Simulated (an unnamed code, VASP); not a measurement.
# Cu2O (Cuprite) in two plane-wave programs

One calculation is typed for both programs; each brings its own data sets. How far apart do they land? The cell is taken from a series of runs on this material, whose earlier steps may have relaxed, scaled, displaced or heated it; both programs get it as it stands.

Method: plane waves, with VASP 6.6.1 beside it; LDA, in the unnamed code.

## 1. The starting structure

The structure is cubic, space group Pn-3m (No. 224). The conventional cell has a = 4.260 Å, b = 4.260 Å, c = 4.260 Å, α = 90.00°, β = 90.00°, γ = 90.00°. Cu has 2 O at 1.84 Å nearest. Nearest to O lie 4 Cu at 1.84 Å. Farther neighbours and most contacts between anions are not listed.

Coordinates:

```cif
data_structure
_symmetry_space_group_name_H-M 'Pn-3m:1'
_symmetry_Int_Tables_number 224
_cell_length_a 4.2600
_cell_length_b 4.2600
_cell_length_c 4.2600
_cell_angle_alpha 90.000
_cell_angle_beta 90.000
_cell_angle_gamma 90.000
_cell_volume 77.31
loop_
_atom_site_label
_atom_site_type_symbol
_atom_site_symmetry_multiplicity
_atom_site_Wyckoff_symbol
_atom_site_fract_x
_atom_site_fract_y
_atom_site_fract_z
_atom_site_occupancy
Cu1 Cu 4 b 0.25000 0.25000 0.25000 1
O1 O 2 a 0.00000 0.00000 0.00000 1
```

## 2. The unnamed code: zone-centre phonons, LDA

The unnamed code runs on its default PAW (the set named soft_2) files.

Second derivatives magnify differences that forces hide, and they need a tight electronic threshold.

The input, input.yaml:

```yaml
crystal:
  lattice:
    - [4.26, 0.0, 0.0]
    - [0.0, 4.26, 0.0]
    - [0.0, 0.0, 4.26]
  atoms:
    - { symbol: Cu, position: [0.25, 0.25, 0.25] }
    - { symbol: Cu, position: [0.25, 0.75, 0.75] }
    - { symbol: Cu, position: [0.75, 0.75, 0.25] }
    - { symbol: Cu, position: [0.75, 0.25, 0.75] }
    - { symbol: O, position: [0.0, 0.0, 0.0] }
    - { symbol: O, position: [0.5, 0.5, 0.5] }
kpoints:
  mp_grid: { grid: [4, 4, 4] }
hamiltonian:
  xc: lda
scf:
  occupations: { method: fixed }
output:
  eigenvalues: true
basis:
  ecutwfc: 260.0
phonons:
  method: dfpt
  dielectric: true
  rigid_motions: translations
```

Run with:

```bash
dft run input.yaml --threads 8 --pin off --max-ram 14336MiB --backend cpu --events-out ev --progress --plain --runs-dir out
```

Numbers of over 12 decimals in the logs are rounded to 6 here.

The log of the run:

```text
Warning: basis.ecutwfc = 260 eV is below the records' recommended 420 eV, and the density's cutoff is lower with it unless basis.ecutrho_ratio is high enough to keep the records' density cutoff: compare with a run at a higher cutoff
Engine: dft, x86_64-unknown-linux-gnu
Pseudopotentials: kind: paw
Pseudopotential: Cu, paw, valence charge 19, recommended cutoff 420 eV (normal), Cu.paw
Pseudopotential: O, paw, valence charge 6, recommended cutoff 420 eV (normal), O.paw
Functional definition: SPW92
  exchange = slater_x
  correlation = pw_c
Crystal: 6 atoms, lattice volume = 77.309 Å³
Basis set: ecut = 260 eV, 739 PW (Γ), exchange–correlation on 48×48×48 points (8 copies of the dense FFT grid, shifted against one another)
Bands: 53, of which v1, the nominal top of the filled ones, is band 44 counted from 1 (43 counted from 0)
Symmetry: 48 space group operations
k-points: 24 of 64 (irreducible under 2 space group operations, time reversal used)
Non-local potential: Cu, projectors of the file, l = 0: 3, l = 1: 2, l = 2: 3, l = 3: 1
Non-local potential: O, projectors of the file, l = 0: 2, l = 1: 2, l = 2: 1
PAW form: soft (Blöchl's): semilocal exchange-correlation on the pseudo side does not see the compensation charge
PAW frozen core: Cu, regenerated for the run's functional, and the local potential with it (the file was generated under x = pbe(κ = 0.804, μ = 0.219515), c = pbe(β = 0.066725))
PAW frozen core: O, regenerated for the run's functional, and the local potential with it (the file was generated under x = pbe(κ = 0.804, μ = 0.219515), c = pbe(β = 0.066725))
PAW one-centre angular grid: Cu, 590 points (default); XC on 64 Gauss nodes
PAW one-centre angular grid: O, 110 points (default); XC on 64 Gauss nodes
Initial density: superposition of atomic densities (neutral atoms: chi_scale 0, normalization atom), corrected by the library's trained network
Initial wavefunctions: pseudopotential atomic-orbital guess
Functional: x = slater, c = lda
SCF iter   1: F=—  HF=-27322.357492 eV  |F-HF|=—  |Δ(HF+E_count)|=         —  Δρ=6.02e-2  dr2=1.30e0  ethr=1.77e-3  ⟨swp⟩=4.0  Hψ=3873  notcnv=0  defer=130
preconditioner: auto → Resta (q_TF=auto, 2.788 Å⁻¹)  ε∞=11.2  [insulator: Δε(μ)=0.521 eV  Ē_g=9.914 eV  n_scr=26 (ndim 8)  ℏωp=31.6 eV  f_vac=0.020  ε∞_Penn≈11.2]
SCF iter   2: F=—  HF=-27321.641601 eV  |F-HF|=—  |Δ(HF+E_count)|=   7.16e-1  Δρ=7.97e-2  dr2=2.89e0  ethr=1.48e-3  ⟨swp⟩=2.0  Hψ=2606  notcnv=0  defer=131
SCF iter   3: F=—  HF=-27321.300557 eV  |F-HF|=—  |Δ(HF+E_count)|=   3.41e-1  Δρ=1.75e-2  dr2=1.72e-1  ethr=1.48e-3  ⟨swp⟩=2.0  Hψ=1998  notcnv=0  defer=153
SCF iter   4: F=—  HF=-27321.217270 eV  |F-HF|=—  |Δ(HF+E_count)|=   8.33e-2  Δρ=7.52e-3  dr2=3.76e-2  ethr=1.96e-4  ⟨swp⟩=2.1  Hψ=1325  notcnv=0  defer=161
SCF iter   5: F=—  HF=-27321.207779 eV  |F-HF|=—  |Δ(HF+E_count)|=   9.49e-3  Δρ=3.28e-3  dr2=2.54e-3  ethr=4.28e-5  ⟨swp⟩=2.1  Hψ=1863  notcnv=0  defer=161
SCF iter   6: F=—  HF=-27321.209852 eV  |F-HF|=—  |Δ(HF+E_count)|=   2.07e-3  Δρ=4.33e-4  dr2=1.37e-4  ethr=2.88e-6  ⟨swp⟩=2.0  Hψ=2084  notcnv=0  defer=161
SCF iter   7: F=—  HF=-27321.209871 eV  |F-HF|=—  |Δ(HF+E_count)|=   1.81e-5  Δρ=9.75e-5  dr2=9.68e-6  ethr=1.55e-7  ⟨swp⟩=2.0  Hψ=1779  notcnv=0  defer=74
SCF iter   8: F=—  HF=-27321.209868 eV  |F-HF|=—  |Δ(HF+E_count)|=   2.79e-6  Δρ=1.11e-5  dr2=1.16e-7  ethr=1.10e-8  ⟨swp⟩=2.1  Hψ=1631  notcnv=0  defer=74
SCF iter   9: F=—  HF=-27321.209872 eV  |F-HF|=—  |Δ(HF+E_count)|=   3.82e-6  Δρ=4.03e-6  dr2=9.86e-9  ethr=1.32e-10  ⟨swp⟩=2.2  Hψ=1809  notcnv=0  defer=74
SCF iter  10: F=—  HF=-27321.209872 eV  |F-HF|=—  |Δ(HF+E_count)|=  3.06e-10  Δρ=7.98e-7  dr2=4.05e-10  ethr=1.12e-11  ⟨swp⟩=1.2  Hψ=1250  notcnv=0  defer=74
SCF iter  11: F=-27321.209872 eV  HF=-27321.209872 eV  |F-HF|=1.46e-11  |Δ(HF+E_count)|=  4.00e-11  Δρ=1.51e-7  dr2=1.19e-11  ethr=1.00e-12  ⟨swp⟩=10.5  Hψ=6017  notcnv=0
SCF 1 converged in 11 iterations: F = -27321.209872 eV  dr2 = 1.19e-11
  greatest PAW one-centre occupation: 1.002 electrons in one spin orbital (limit 2), on the Cu atom at site 0 (counted from 0), in its partial waves of l = 1
DFPT response loops at Γ: preconditioner auto → Resta (q_TF=auto, 2.788 Å⁻¹)  ε∞=10.6 (no band partly filled); β = 1.00, the filter's whole step (`scf.mixing.beta` (0.50) is not read by the response loops at its default; to damp them type it under 1.00, their step now; it binds the ground state too); Broyden in place of MSR1
── the response to a field inside a basis, on 10×10×10 k-points: an SCF that follows is theirs, and a resumed run solves both again ──
Bands: 45, of which v1, the nominal top of the filled ones, is band 44 counted from 1 (43 counted from 0)
k-points: 35 of 1000
Initial density: handed on by an earlier stage of this run
Initial wavefunctions: pseudopotential atomic-orbital guess (no wavefunctions were taken with the density)
Eigensolver: Dense (35 Hₖ)
SCF iter   1: F=—  HF=-27327.948243 eV  |F-HF|=—  |Δ(HF+E_count)|=         —  Δρ=3.51e-2  dr2=3.77e-1  ethr=1.00e-1
preconditioner: auto → Resta (q_TF=auto, 2.788 Å⁻¹)  ε∞=28.3  [insulator: Δε(μ)=0.628 eV  Ē_g=6.050 eV  n_scr=26 (ndim 8)  ℏωp=31.6 eV  f_vac=0.027  ε∞_Penn≈28.3]
SCF iter   2: F=—  HF=-27327.783551 eV  |F-HF|=—  |Δ(HF+E_count)|=   1.65e-1  Δρ=7.00e-2  dr2=2.27e0  ethr=4.28e-4
SCF iter   3: F=—  HF=-27327.502873 eV  |F-HF|=—  |Δ(HF+E_count)|=   2.81e-1  Δρ=1.09e-2  dr2=7.59e-2  ethr=4.28e-4
SCF iter   4: F=—  HF=-27327.444298 eV  |F-HF|=—  |Δ(HF+E_count)|=   5.86e-2  Δρ=5.39e-3  dr2=2.07e-2  ethr=8.63e-5
SCF iter   5: F=—  HF=-27327.440336 eV  |F-HF|=—  |Δ(HF+E_count)|=   3.96e-3  Δρ=2.21e-3  dr2=1.34e-3  ethr=2.35e-5
SCF iter   6: F=—  HF=-27327.442395 eV  |F-HF|=—  |Δ(HF+E_count)|=   2.06e-3  Δρ=4.34e-4  dr2=9.31e-5  ethr=1.52e-6
SCF iter   7: F=—  HF=-27327.442412 eV  |F-HF|=—  |Δ(HF+E_count)|=   1.73e-5  Δρ=1.03e-4  dr2=8.09e-6  ethr=1.06e-7
SCF iter   8: F=-27327.442411 eV  HF=-27327.442411 eV  |F-HF|=2.13e-8  |Δ(HF+E_count)|=   1.04e-6  Δρ=1.04e-5  dr2=7.76e-8  ethr=9.20e-9
SCF 1 converged in 8 iterations: F = -27327.442411 eV  dr2 = 7.76e-8
  greatest PAW one-centre occupation: 1.000 electrons in one spin orbital (limit 2), on the Cu atom at site 0 (counted from 0), in its partial waves of l = 1
DFPT response loops at Γ: preconditioner auto → Resta (q_TF=auto, 2.788 Å⁻¹)  ε∞=10.0 (no band partly filled); β = 1.00, the filter's whole step (`scf.mixing.beta` (0.50) is not read by the response loops at its default; to damp them type it under 1.00, their step now; it binds the ground state too); Broyden in place of MSR1
WARN: field response: ε∞ stands inside a basis, on 10×10×10 points; the force constants stand on the 4×4×4 k-mesh, whose period is 7.88 times the interband length at k = (0.0000, 0.0000, 0.0000), direct gap 0.537 eV, under 14: take them and everything formed from them as unconverged, and compare with a denser kpoints.mp_grid
SCF converged after 11 iterations
Free energy (F): -27321.209872 eV
Harris-Foulkes:  -27321.209872 eV  (|F-HF|=1.46e-11)
Internal energy: -27321.209872 eV  (E = F + TS)
E sigma→0 (E₀):  -27321.209872 eV
Fermi energy:    10.234739 eV
--- Per-component energies (eV) ---
  E_band       = -1890.740824
  E_kinetic    = 1562.761506
  E_local      = -19844.529035  (includes V_loc(G=0)·N_el)
  E_nonlocal   = 1820.847215
  E_hartree    = 8682.352550
  E_xc         = -493.830851
  E_vxc        = -638.846550  (∫ρ·V_xc dr)
  E_paw        = -6800.515292  (= ΣΔE_a)
  E_vpaw       = -2155.649232  (= ΣTr[D̂ρ^β])
  E_aug_tail   = -0.029298  (compensation charges beyond the density's cutoff)
  E_ewald      = -12250.259150
  E_core_change = 1.992483  (= ΣΔE_core)
  E_smearing   = -0.000000  (= −TS)
  E_closure    = 0.000000  (closes the sum)
  Σ components = -27321.209872   (vs F -27321.209872, Δ=0.00e0)
--- Band table (eV; the first three rows and the last of 24) ---
  k-point 0: bands = [... 40 lower, 8.5265, 10.2347, 10.2347, 10.2347, 10.7717, 11.6939, 11.6939, 18.4284, ... 5 higher]
  k-point 1: bands = [... 40 lower, 8.5760, 8.9536, 10.0682, 10.0682, 11.3361, 12.5766, 13.0215, 17.4435, ... 5 higher]
  k-point 2: bands = [... 40 lower, 8.9462, 8.9462, 9.8328, 9.8328, 12.6213, 12.6213, 14.6471, 14.6471, ... 5 higher]
  k-point 23: bands = [... 40 lower, 9.1838, 9.6866, 9.6866, 9.6866, 12.9472, 12.9472, 12.9472, 15.3815, ... 5 higher]
--- Phonons (Γ-DFPT): 2 representative perturbations + reference, on 24 of 64 k-points (Σ response iterations 10) ---
  k mesh reduced under 2 symmetry operations, with k and −k counted as one. Each operation leaves every solved perturbation unchanged. A smaller set is not considered because the run solves the response to a homogeneous field
  ASR residual: 6.986e-5 → 0.000e0 eV/Å²; symmetrization residual: 1.551e-6 eV/Å²
  ASR residual per site (eV/Å²): 6.99e-5 6.99e-5 6.99e-5 6.99e-5 6.00e-5 6.00e-5
  Γ frequencies (cm⁻¹): 0.00 0.00 0.00 99.04 99.04 99.04 118.90 118.90 164.64 164.64 164.64 385.31 568.53 568.53 568.53 702.47 702.47 702.47
  ε∞ (high-frequency dielectric tensor):
        8.941378     0.000000     0.000000
        0.000000     8.941378     0.000000
        0.000000     0.000000     8.941378
  ε⁰ (static dielectric tensor: ions relaxed, cell fixed):
        9.712940    -0.000000     0.000000
       -0.000000     9.712940    -0.000000
        0.000000    -0.000000     9.712940
  ε⁰ − ε∞ (ionic part):
        0.771562    -0.000000     0.000000
       -0.000000     0.771562    -0.000000
        0.000000    -0.000000     0.771562
  softest optical mode at Γ: 99.04 cm⁻¹; the repairs (sum rule, projections) moved no ω² at Γ by more than (1.22 cm⁻¹)²
  Born effective charges Z* (e; rows j = field, columns β = displacement):
    site 0:
         0.84607    0.38477    0.38477
         0.38477    0.84607    0.38477
         0.38477    0.38477    0.84607
    site 1:
         0.84607   -0.38477   -0.38477
        -0.38477    0.84607    0.38477
        -0.38477    0.38477    0.84607
    site 2:
         0.84607    0.38477   -0.38477
         0.38477    0.84607   -0.38477
        -0.38477   -0.38477    0.84607
    site 3:
         0.84607   -0.38477    0.38477
        -0.38477    0.84607   -0.38477
         0.38477   -0.38477    0.84607
    site 4:
        -1.69215   -0.00000   -0.00000
        -0.00000   -1.69215   -0.00000
         0.00000    0.00000   -1.69215
    site 5:
[...]
Z* charge neutrality: 2.266e-2 e pre-enforcement
  solved inside a basis spanned on kpoints, on 10×10×10 k-points, its susceptibility summed on 12×12×12: ε∞ is read to err by 5.0e-2, Z* by 7.1e-2 e (field_mesh: kpoints solves on kpoints); Z* is corrected for what the basis lacks
  optical modes at Γ without the LO–TO term, one row a degenerate level:
      ω (cm⁻¹)  modes    IR ((D/Å)²/amu)
[...]
optical modes at Γ + LO–TO along q̂ = [1.0000, 0.0000, 0.0000]:
      ω (cm⁻¹)  modes    IR ((D/Å)²/amu)
[...]
optical modes at Γ + LO–TO along q̂ = [0.0000, 1.0000, 0.0000]:
      ω (cm⁻¹)  modes    IR ((D/Å)²/amu)
[...]
optical modes at Γ + LO–TO along q̂ = [0.0000, 0.0000, 1.0000]:
      ω (cm⁻¹)  modes    IR ((D/Å)²/amu)
         99.04      3             0.0000
        118.90      2             0.0000
        164.64      2             0.4735
        166.71      1             0.2095
        385.31      1             0.0000
        568.53      3             0.0000
        702.47      2            18.9816
        723.04      1             9.5180
```

Run time: 15 s. Hardware: 8 threads of AMD EPYC 9R14 (Zen 4), shared host; peak memory 0.94 GiB.

(Part 1 of 3 ends here.)

[Lines on the potential files, build, host, timing and source positions are cut from VASP's logs without a mark.]

[Logs are printed without paths, hosts, clocks, repeated set-up lines and the standing remarks that a program may print on its own settings, such as how far it seeks lower states.]

[Hosts, paths, dates, database ids (printed as entryN), source tags and the programs' standing remarks are cut or masked in the printed files.]

[VASP runs that did not converge can be left out without a line of their own.]
